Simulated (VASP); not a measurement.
Wanted: the native input for a VASP 6.6.1 run.

```
Task                   : single point
Functional             : PBEsol
Potentials or basis    : VASP PAW PBE potentials, release 64 (Ta_pv, Rh_pv)
Cutoff                 : 520 eV
k mesh                 : 12 × 12 × 12
Occupations            : methfessel-paxton, width 0.1 eV
Spin                   : no spin polarisation
Dipole correction      : no
Further INCAR settings : ALGO = Fast; EDIFF = 1e-06; NBANDS = 36
```

The structure of TaRh3 lies in POSCAR:

```
TaRh3
1.0
    3.8458330779      0.0000000000      0.0000000000
    0.0000000000      3.8458330779      0.0000000000
    0.0000000000      0.0000000000      3.8458330779
Ta Rh
1 3
Direct
    0.0000000000      0.0000000000      0.0000000000
    0.0000000000      0.5000000000      0.5000000000
    0.5000000000      0.0000000000      0.5000000000
    0.5000000000      0.5000000000      0.0000000000
```

These files were run (other wordings do the same):

INCAR

```
ALGO = Fast
EDIFF = 1E-6
ENCUT = 520
GGA = PS
ISIF = 2
ISMEAR = 1
LASPH = True
LCHARG = True
LELF = True
LREAL = False
LVHAR = True
LWAVE = False
NBANDS = 36
NELM = 100
PREC = Accurate
SIGMA = 0.1
```

KPOINTS

```
k-points
0
Gamma
  12 12 12
```

Potentials or basis: VASP PAW PBE potentials, release 64 (Ta_pv, Rh_pv).

Launch:

```bash
$ cat potpaw_PBE.64/Ta_pv/POTCAR potpaw_PBE.64/Rh_pv/POTCAR > POTCAR
$ mpirun -np 1 vasp_std > vasp.out
```

Results of the run:

```json
{
  "Pressure": "0.1 GPa",
  "Band gap on the k mesh": "none (metal or under the smearing width)"
}
```

Caveat: the PAW data sets were made with another functional, which shifts forces and pressure a little.

It took 78 s on 1 thread of Intel(R) Xeon(R) 6975P-C (Granite Rapids), with other jobs on the host, peak memory 0.26 GiB.
